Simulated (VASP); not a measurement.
## Mg3Ti under changes of volume

One of the cells (21.623 Å³/atom); the others are scaled copies at fixed shape and fractional positions:

```xyz
4
Lattice="3.0877 0.0000 0.0000 0.0000 5.0830 0.0000 0.0000 0.0000 5.5109" Properties=species:S:1:pos:R:3 pbc="T T T"
Ti    1.5439    0.0000    0.9219
Mg    1.5439    2.5415    4.6620
Mg    0.0000    2.5415    1.7800
Mg    0.0000    0.0000    3.6578
```

The cell comes from a database or a generator and needn't be the stable form of this composition.

* Program: VASP 6.6.1
* Functional: PBE
* Potentials or basis: VASP PAW PBE potentials, release 64 (Ti_sv, Mg)
* Cutoff: 520 eV
* k mesh: 9 × 5 × 5
* Occupations: fermi-dirac, width 0.05 eV
* Spin: no spin polarisation

```csv
volume (Å³/atom),energy over the lowest point (meV/atom),pressure (GPa),largest force (eV/Å)
19.927,8.85,2.9,0.104
20.351,?,?,?
20.775,0.00,0.5,0.051
21.623,2.73,-1.5,0.053
22.047,7.77,-2.3,0.071
22.471,14.97,-3.1,0.088
```

What does the run at 20.351 Å³/atom give?

Energy over the lowest point 2.83 meV/atom; pressure 1.7 GPa; largest force 0.077 eV/Å.

Worked out: A Birch-Murnaghan fit of order 3 (a polynomial in V^(-2/3)) to the other rows has its minimum at 20.98 Å³/atom with B0 = V·E''(V) = 51 GPa and B' = 3.9 at fixed shape and positions, which overstates the stiffness. It gives 2.83 meV/atom at 20.351 Å³/atom, against the run's 2.83, and -dE/dV = 1.7 GPa, against 1.7.

Energies are extrapolated to zero smearing.

Time and hardware: 6 timed runs behind this (PBE equation of state; inputs of 4 atoms) took 47 to 52 s of wall time each (median 49 s), on one MPI rank of Intel Xeon Platinum 8488C (Sapphire Rapids). Launch command: `mpirun -np 1 vasp_std > vasp.out`. The hosts were shared with other jobs, which can slow a run.
